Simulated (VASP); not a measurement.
# YCl (R-3m) in VASP: further runs, part 2 of 2

VASP 6.6.1. The steps go on from the part before.

### 4 Electric field gradients, PBEsol (29.65 Å³/atom)

This run uses another cell than the first one, of 29.65 Å³/atom.

File INCAR:

```
SYSTEM = YCl
  PREC = Accurate
  ENCUT = 520
  EDIFF = 1E-8
  ISMEAR = -1
  SIGMA = 0.02
  LREAL = .FALSE.
  LASPH = .TRUE.
  NELM = 60
  ALGO = Normal
  ISIF = 2
  LWAVE = .FALSE.
  LCHARG = .FALSE.
  GGA = PS
  LEFG = .TRUE.
  NBANDS = 26
```

File KPOINTS:

```
Automatic mesh
0
G
  8 8 8
  0 0 0
```

File POSCAR:

```
YCl
1.0
    1.9129472320      1.1044405993      9.3549476457
   -1.9129472320      1.1044405993      9.3549476457
    0.0000000000     -2.2088811986      9.3549476457
Y Cl
2 2
Direct
    0.2168300000      0.2168300000      0.2168300000
    0.7831700000      0.7831700000      0.7831700000
    0.3883000000      0.3883000000      0.3883000000
    0.6117000000      0.6117000000      0.6117000000
```

Potentials or basis: VASP PAW PBE potentials, release 64 (Y_sv, Cl).

Command:

```sh
$ cat potpaw_PBE.64/Y_sv/POTCAR potpaw_PBE.64/Cl/POTCAR > POTCAR
$ mpirun -np 1 vasp_std > vasp.out
```

OUTCAR:

```text
SYSTEM = YCl
   PREC = Accurate
   ENCUT = 520
   EDIFF = 1E-8
   ISMEAR = -1
   LREAL = .FALSE.
   LASPH = .TRUE.
   NELM = 60
   ISIF = 2
   GGA = PS

 ion  position               nearest neighbor table
   1  0.217  0.217  0.217-   4 2.80   4 2.80   4 2.80   2 3.58   2 3.58   2 3.58
   2  0.783  0.783  0.783-   3 2.80   3 2.80   3 2.80   1 3.58   1 3.58   1 3.58
   3  0.388  0.388  0.388-   2 2.80   2 2.80   2 2.80
   4  0.612  0.612  0.612-   1 2.80   1 2.80   1 2.80

  LATTYP: Found a trigonal (rhomboedric) cell.
 ALAT       =     9.6121902605
 COS(alpha) =     0.9207879488

  Lattice vectors:

 A1 = (   1.9129472320,   1.1044405993,   9.3549476457)
 A2 = (  -1.9129472320,   1.1044405993,   9.3549476457)
 A3 = (   0.0000000000,  -2.2088811986,   9.3549476457)

Analysis of symmetry for initial positions (statically):
=====================================================================
 Subroutine PRICEL returns:
 Original cell was already a primitive cell.

 Routine SETGRP: Setting up the symmetry group for a
 trigonal (rhombohedral) supercell.

 Subroutine GETGRP returns: Found 12 space group operations
 (whereof 12 operations were pure point group operations)
 out of a pool of 12 trial point group operations.

The static configuration has the point symmetry D_3d.

Analysis of symmetry for dynamics (positions and initial velocities):
=====================================================================
 Subroutine PRICEL returns:
 Original cell was already a primitive cell.

 Routine SETGRP: Setting up the symmetry group for a
 trigonal (rhombohedral) supercell.
[... 862 lines left out ...]

  FORCE on cell =-STRESS in cart. coord.  units (eV):
  Direction    XX          YY          ZZ          XY          YZ          ZX
  --------------------------------------------------------------------------------------
  -------------------------------------------------------------------------------------
  Total       -2.7506178     -2.7506178     -1.3370069      0.0000000      0.0000000      0.0000000
  in kB      -37.1623235    -37.1623235    -18.0636811      0.0000000      0.0000000      0.0000000
  external PRESSURE =     -30.7961094 kB  Pullay stress =       0.0000000 kB

 VOLUME and BASIS-vectors are now :
 -----------------------------------------------------------------------------
  energy-cutoff  :      520.00
  volume of cell :      118.59
      direct lattice vectors                 reciprocal lattice vectors
     1.912947232  1.104440599  9.354947646     0.261376786  0.150905958  0.035631769
    -1.912947232  1.104440599  9.354947646    -0.261376786  0.150905958  0.035631769
     0.000000000 -2.208881199  9.354947646     0.000000000 -0.301811916  0.035631769

 POSITION                                       TOTAL-FORCE (eV/Angst)
 -----------------------------------------------------------------------------------
      0.00000      0.00000      6.08530         0.000000      0.000000      0.239180
      0.00000      0.00000     21.97954         0.000000      0.000000     -0.239180
      0.00000      0.00000     10.89758         0.000000     -0.000000      0.343316
      0.00000      0.00000     17.16726         0.000000      0.000000     -0.343316
 -----------------------------------------------------------------------------------
    total drift:                                0.000000      0.000000     -0.000000

  FREE ENERGIE OF THE ION-ELECTRON SYSTEM (eV)
  ---------------------------------------------------
  free  energy   TOTEN  =       -23.4315530933 eV

  energy  without entropy=      -23.4098007990  energy(sigma->0) =      -23.42067695

 Electric field gradients (V/A^2)
---------------------------------------------------------------------
 ion       V_xx      V_yy      V_zz      V_xy      V_xz      V_yz
---------------------------------------------------------------------
   1      15.010    15.010   -30.020     0.000     0.000     0.000
   2      15.010    15.010   -30.020     0.000     0.000     0.000
   3       2.163     2.163    -4.325    -0.000    -0.000     0.000
   4       2.163     2.163    -4.325     0.000     0.000     0.000
---------------------------------------------------------------------

 Electric field gradients after diagonalization (V/A^2)
 (convention: |V_zz| > |V_xx| > |V_yy|)
----------------------------------------------------------------------
 ion       V_xx      V_yy      V_zz     asymmetry (V_yy - V_xx)/ V_zz
----------------------------------------------------------------------
   1      15.010    15.010   -30.020       0.000
   2      15.010    15.010   -30.020       0.000
   3       2.163     2.163    -4.325       0.000
   4       2.163     2.163    -4.325       0.000
----------------------------------------------------------------------

           NMR quadrupolar parameters

 Cq : quadrupolar parameter    Cq=e*Q*V_zz/h
 eta: asymmetry parameters     (V_yy - V_xx)/ V_zz
 Q  : nuclear electric quadrupole moment in mb (millibarn)
----------------------------------------------------------------------
 ion       Cq(MHz)       eta       Q (mb)
----------------------------------------------------------------------
   1      -0.073       0.000       1.000
   2      -0.073       0.000       1.000
   3      -0.010       0.000       1.000
   4      -0.010       0.000       1.000
----------------------------------------------------------------------
```

OSZICAR:

```text
N       E                     dE             d eps       ncg     rms          rms(c)
DAV:   1     0.212849908711E+03    0.21285E+03   -0.17518E+04  3404   0.128E+03
DAV:   2    -0.364773103979E+01   -0.21650E+03   -0.20944E+03  4086   0.294E+02
DAV:   3    -0.233275258973E+02   -0.19680E+02   -0.19494E+02  5536   0.675E+01
[... 10 lines left out ...]
DAV:  14    -0.234315526807E+02   -0.17565E-05   -0.28279E-06  4440   0.828E-03    0.766E-03
DAV:  15    -0.234315529738E+02   -0.29309E-06   -0.12546E-06  4182   0.559E-03    0.120E-03
DAV:  16    -0.234315530871E+02   -0.11329E-06   -0.58302E-08  4194   0.127E-03    0.134E-03
DAV:  17    -0.234315531067E+02   -0.19654E-07   -0.11991E-08  3638   0.552E-04    0.122E-04
DAV:  18    -0.234315530887E+02    0.17984E-07   -0.17818E-09  2638   0.213E-04    0.858E-05
DAV:  19    -0.234315530933E+02   -0.45657E-08   -0.51017E-10  2302   0.106E-04
   1 F= -.23431553E+02 E0= -.23420677E+02  d E =-.217523E-01
```

Run time: 14 min. Hardware: 1 thread of Intel Xeon Platinum 8488C (Sapphire Rapids), shared host; peak memory 0.86 GiB.

Results:

* Free energy: -23.4316 eV
* Pressure: -3.1 GPa
* Largest force: 0.343 eV/Å
* Band gap on the k mesh: zero (bands 18 and 19 overlap by 0.11 eV)
* Largest electric field gradient by atom: Y -30.0; Cl -4.3 V/Å²

Forces in eV/Å, atoms in the order of the input:
```
Y    0.000  0.000  0.239
Y    0.000  0.000 -0.239
Cl   0.000  0.000  0.343
Cl   0.000  0.000 -0.343
```

Stress tensor (GPa, compression positive):
```
-3.72  0.00  0.00
 0.00 -3.72  0.00
 0.00  0.00 -1.81
```

Levels at points of the mesh, in eV from the Fermi level:
```
           k point  band 15  band 16  band 17  band 18  band 19  band 20  band 21  band 22
(0.00, 0.00, 0.00)    -4.07    -4.07    -2.08     0.04     1.67     1.67     1.93     2.18
(0.50, 0.00, 0.00)    -4.47    -4.33    -0.47    -0.31    -0.02     1.10     2.35     3.80
(0.50, 0.50, 0.00)    -4.49    -4.30    -0.57    -0.22    -0.07     1.20     2.31     4.21
(0.50, 0.50, 0.50)    -4.09    -4.09    -1.72    -0.25     1.64     1.64     1.83     2.22
```

Electric field gradients, principal values (V/Å²):
| atom | least | middle | greatest (by size) |
| --- | --- | --- | --- |
| 1 Y | 15.010 | 15.010 | -30.020 |
| 2 Y | 15.010 | 15.010 | -30.020 |
| 3 Cl | 2.163 | 2.163 | -4.325 |
| 4 Cl | 2.163 | 2.163 | -4.325 |

Caveat: the cell stands under tension; without QUAD_EFG the Cq values of the log hold for a quadrupole moment of 1 mb, not for the nuclei; the PAW data sets were made with another functional, which shifts forces and pressure a little.
